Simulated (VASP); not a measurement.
# TeRh (P6_3/mmc) in VASP: single point with r2SCAN

Aim: the single point of TeRh with r2SCAN.

Program: VASP 6.6.1. These are calculated values, not measurements. Logs are shortened: lines on timing, memory, paths and dates and some standing lists are left out, and cuts for length are marked.

## 1. The cell of the first run

The structure is hexagonal, space group P6_3/mmc (No. 194). Conventional cell: a = 3.990 Å, b = 3.990 Å, c = 5.660 Å, α = 90.00°, β = 90.00°, γ = 120.00°. Te (site symmetry -6m2) has 6 Rh at 2.70 Å and 6 Te at 3.65 Å within 3.7 Å. Within 3.6 Å of Rh (site symmetry -3m) lie 6 Te at 2.70 Å and 2 Rh at 2.83 Å.

## 2. Single point, r2SCAN

POSCAR reads:

```
TeRh
1.0
    3.9900000000      0.0000000000      0.0000000000
   -1.9950000000      3.4554413600      0.0000000000
    0.0000000000      0.0000000000      5.6600000000
Te Rh
2 2
Direct
    0.3333333329      0.6666666657      0.2500000000
    0.6666666671      0.3333333343      0.7500000000
    0.0000000000      0.0000000000      0.0000000000
    0.0000000000      0.0000000000      0.5000000000
```

INCAR.step1 reads:

```
SYSTEM = TeRh
ALGO = Normal
EDIFF = 1E-4
ENCUT = 520
GGA = PE
ISMEAR = -1
ISYM = 0
LASPH = .True.
LCHARG = .False.
LREAL = .False.
LWAVE = .True.
NBANDS = 29
NELM = 60
PREC = Accurate
SIGMA = 0.01
```

INCAR.step2 reads:

```
SYSTEM = TeRh
ALGO = Normal
EDIFF = 1E-6
ENCUT = 520
ISIF = 2
ISMEAR = -1
ISTART = 1
ISYM = 0
LASPH = .True.
LCHARG = .False.
LMIXTAU = .True.
LREAL = .False.
LWAVE = .False.
METAGGA = R2SCAN
NBANDS = 29
NELM = 60
PREC = Accurate
SIGMA = 0.01
```

KPOINTS reads:

```
Automatic mesh
0
Gamma
  5 5 3
  0.5 0.5 0.5
```

Potentials or basis: VASP PAW PBE potentials, release 64 (Te, Rh_pv).

Run with:

```sh
$ cat potpaw_PBE.64/Te/POTCAR potpaw_PBE.64/Rh_pv/POTCAR > POTCAR
$ cp INCAR.step1 INCAR
$ mpirun -np 1 vasp_std > vasp.out
$ cp INCAR.step2 INCAR
$ mpirun -np 1 vasp_std > vasp.out
```

OUTCAR:

```text
SYSTEM = TeRh
   EDIFF = 1E-6
   ENCUT = 520
   ISIF = 2
   ISMEAR = -1
   ISTART = 1
   ISYM = 0
   LASPH = .True.
   LREAL = .False.
   METAGGA = R2SCAN
   NELM = 60
   PREC = Accurate

 ion  position               nearest neighbor table
   1  0.333  0.667  0.250-   3 2.70   4 2.70   3 2.70   4 2.70   3 2.70   4 2.70   2 3.65   2 3.65
                             2 3.65   2 3.65   2 3.65   2 3.65
   2  0.667  0.333  0.750-   3 2.70   4 2.70   3 2.70   4 2.70   3 2.70   4 2.70   1 3.65   1 3.65
                             1 3.65   1 3.65   1 3.65   1 3.65
   3  0.000  0.000  0.000-   1 2.70   2 2.70   2 2.70   1 2.70   1 2.70   2 2.70   4 2.83   4 2.83

   4  0.000  0.000  0.500-   1 2.70   2 2.70   2 2.70   1 2.70   1 2.70   2 2.70   3 2.83   3 2.83

IMPORTANT INFORMATION: All symmetrisations will be switched off!
NOSYMM: (Re-)initialisation of all symmetry stuff for point group C_1.

----------------------------------------------------------------------------------------

                                     Primitive cell

  volume of cell :      78.0356

  direct lattice vectors                    reciprocal lattice vectors
     3.990000000  0.000000000  0.000000000     0.250626566  0.144699316  0.000000000
    -1.995000000  3.455441360  0.000000000     0.000000000  0.289398631  0.000000000
     0.000000000  0.000000000  5.660000000     0.000000000  0.000000000  0.176678445

  length of vectors
     3.990000000  3.989999999  5.660000000     0.289398631  0.289398631  0.176678445

  position of ions in fractional coordinates (direct lattice)
     0.333333333  0.666666666  0.250000000
     0.666666667  0.333333334  0.750000000
     0.000000000  0.000000000  0.000000000
     0.000000000  0.000000000  0.500000000

  ion indices of the primitive-cell ions
   primitive index   ion index
                 1           1
                 2           2
                 3           3
                 4           4

----------------------------------------------------------------------------------------

 KPOINTS: Automatic mesh

Automatic generation of k-mesh.
 Grid dimensions read from file:
 generate k-points for:    5    5    3

 Generating k-lattice:

  Cartesian coordinates                     Fractional coordinates (reciprocal lattice)
     0.050125313  0.028939863  0.000000000     0.200000000  0.000000000  0.000000000
     0.000000000  0.057879726  0.000000000     0.000000000  0.200000000  0.000000000
     0.000000000  0.000000000  0.058892815     0.000000000  0.000000000  0.333333333

  Length of vectors
     0.057879726  0.057879726  0.058892815

  Shift w.r.t. Gamma in fractional coordinates (k-lattice)
[... 54 lines left out ...]
   EDIFFG = 0.1E-04   stopping-criterion for IOM
   NSW    =      0    number of steps for IOM
   IBRION =     -1    ionic relax: 0-MD 1-quasi-New 2-CG
   NFREE  =      0    steps in history (QN), initial steepest desc. (CG)
   ISIF   =      2    stress and relaxation
   ISYM   =      0    0-nonsym 1-usesym 2-fastsym
   POTIM  = 0.5000    time-step for ionic-motion
   TEBEG  =    0.0;   TEEND  =   0.0 temperature during run
   PSTRESS=    0.0 pullay stress
   NELECT =      42.0000    total number of electrons
   NUPDOWN=      -1.0000    fix difference up-down
   EMIN   =  10.00;   EMAX   =-10.00  energy-range for DOS
   EFERMI =   0.00;   METHOD = LEGACY
   ISMEAR =    -1;   SIGMA  =   0.01  broadening in eV -4-tet -1-fermi 0-gaus
   EFERMI_NEDOS =   21; number of points for ismear=-14 and -15
   IALGO  =     38    algorithm
   IMIX   =      4    mixing-type and parameters
     AMIX     =   0.40;   BMIX     =  1.00
     AMIX_MAG =   1.60;   BMIX_MAG =  1.00
  volume/ion in A,a.u.               =      19.51       131.65
  Fermi-wavevector in a.u.,A,eV,Ry     =   1.331661  2.516474 24.127493  1.773321
  Thomas-Fermi vector in A             =   2.460655
   LORBIT       =      0    0 simple, 1 ext, 2 COOP (PROOUT), +10 PAW based schemes
   METAGGA = R2SCAN    functional components
   LHFCALC =     F    Hartree Fock is set to
   AEXX    =    0.0000 exact exchange contribution
   IVDW    =     0    specifies the selected vdW correction
   LEPSILON=     F    determine dielectric tensor
   LRPA    =     F    only Hartree local field effects (RPA)
 non-spin polarized calculation
  energy-cutoff  :      520.00
  volume of cell :       78.04
 maximum number of plane-waves:      2122
 NGX is ok and might be reduce to    30
   NGX = 15   NGY = 15   NGZ = 21

 number of electron      42.0000023 magnetization

 Free energy of the ion-electron system (eV)
  ---------------------------------------------------
  ext. energy  EPLUGINS =         0.00000000
  ---------------------------------------------------
  free energy    TOTEN  =      -100.45246581 eV

  energy without entropy =     -100.45072279  energy(sigma->0) =     -100.45159430

 E-fermi :  10.4945     XC(G=0): -12.4098

 val. band max:       10.4674883093   @ k =  -0.4000   0.3000   0.5000
 cond. band min:      10.5086367645   @ k =  -0.3000   0.2000  -0.1667
 fundamental gap:      0.0411484553
 Fermi energy:        10.4945367360

 k-point     1 :       0.1000    0.1000    0.1667
  band No.  band energies     occupation
      1     -37.4913      2.00000
      2     -37.2726      2.00000
      3     -37.2706      2.00000
      4     -37.2659      2.00000
      5     -37.2481      2.00000
      6     -37.2465      2.00000
[... 757 lines left out ...]
     28      18.3995      0.00000
     29      19.6008      0.00000

 [... further k-points ...]

------------------------ aborting loop because EDIFF is reached ----------------------------------------

  FORCE on cell =-STRESS in cart. coord.  units (eV):
  Direction    XX          YY          ZZ          XY          YZ          ZX
  --------------------------------------------------------------------------------------
  -------------------------------------------------------------------------------------
  Total        2.0596466      2.0596938      1.0730243     -0.0000119     -0.0000027      0.0000311
  in kB       42.2873459     42.2883168     22.0306483     -0.0002436     -0.0000560      0.0006378
  external PRESSURE =      35.5354370 kB  Pullay stress =       0.0000000 kB

 VOLUME and BASIS-vectors are now :
 -----------------------------------------------------------------------------
  energy-cutoff  :      520.00
  volume of cell :       78.04
      direct lattice vectors                 reciprocal lattice vectors
     3.990000000  0.000000000  0.000000000     0.250626566  0.144699316  0.000000000
    -1.995000000  3.455441360  0.000000000     0.000000000  0.289398631  0.000000000
     0.000000000  0.000000000  5.660000000     0.000000000  0.000000000  0.176678445

 POSITION                                       TOTAL-FORCE (eV/Angst)
 -----------------------------------------------------------------------------------
      0.00000      2.30363      1.41500        -0.000010     -0.000001     -0.000223
      1.99500      1.15181      4.24500         0.000008      0.000002      0.000224
      0.00000      0.00000      0.00000         0.000007     -0.000001     -0.000007
      0.00000      0.00000      2.83000        -0.000006      0.000000      0.000006
 -----------------------------------------------------------------------------------
    total drift:                                0.000008      0.000001     -0.000006

  FREE ENERGIE OF THE ION-ELECTRON SYSTEM (eV)
  ---------------------------------------------------
  free  energy   TOTEN  =      -100.4524658084 eV

  energy  without entropy=     -100.4507227894  energy(sigma->0) =     -100.45159430
```

OSZICAR.step1:

```text
N       E                     dE             d eps       ncg     rms          rms(c)
DAV:   1     0.372267042069E+03    0.37227E+03   -0.23393E+04  7420   0.141E+03
DAV:   2    -0.794433319209E+01   -0.38021E+03   -0.37010E+03  7219   0.387E+02
DAV:   3    -0.219655935068E+02   -0.14021E+02   -0.13773E+02  7815   0.738E+01
DAV:   4    -0.221784927019E+02   -0.21290E+00   -0.21258E+00  7330   0.893E+00
DAV:   5    -0.221831887062E+02   -0.46960E-02   -0.46958E-02  7462   0.134E+00    0.144E+01
DAV:   6    -0.219926202375E+02    0.19057E+00   -0.25320E-01  7152   0.411E+00    0.801E+00
DAV:   7    -0.219439106059E+02    0.48710E-01   -0.17311E-01  6757   0.217E+00    0.144E+00
DAV:   8    -0.219321593081E+02    0.11751E-01   -0.64055E-02  6977   0.206E+00    0.897E-01
DAV:   9    -0.219321893430E+02   -0.30035E-04   -0.20532E-03  7550   0.235E-01    0.755E-01
DAV:  10    -0.219318827333E+02    0.30661E-03   -0.40376E-03  6812   0.501E-01    0.201E-01
DAV:  11    -0.219317081019E+02    0.17463E-03   -0.31824E-04  6091   0.147E-01    0.126E-01
DAV:  12    -0.219317094210E+02   -0.13191E-05   -0.68568E-05  3506   0.463E-02
   1 F= -.21931709E+02 E0= -.21931268E+02  d E =-.881966E-03
```

It took 12 min on 1 thread of AMD EPYC 9755, shared host; peak memory 0.32 GiB.

What came out:

| Quantity | Value |
| --- | --- |
| Free energy | -100.4525 eV |
| Pressure | 3.6 GPa |
| Band gap on the k mesh | zero (bands 21 and 22 overlap by 2.30 eV) |

Levels at points of the mesh, in eV from the Fermi level:
```csv
k point,band 17,band 18,band 19,band 20,band 21,band 22,band 23,band 24,band 25,band 26
"(0.50, 0.50, 0.50)",-2.15,-2.14,-1.99,-1.99,0.27,0.27,1.64,1.64,3.93,3.93
"(0.50, 0.00, 0.50)",-2.15,-2.14,-1.99,-1.99,0.27,0.27,1.64,1.64,3.93,3.93
"(0.00, 0.50, 0.50)",-2.15,-2.14,-1.99,-1.99,0.27,0.27,1.64,1.64,3.93,3.93
```

Caveat: the k points lie up to 0.37 Å⁻¹ apart, too coarse for converged energies and pressures of a metal; the PAW data sets were made with another functional, which shifts forces and pressure a little; spin-orbit coupling is left out, which moves the levels of the heavy elements.

The gap in the log of VASP goes by the Fermi energy; the results here count the filled bands.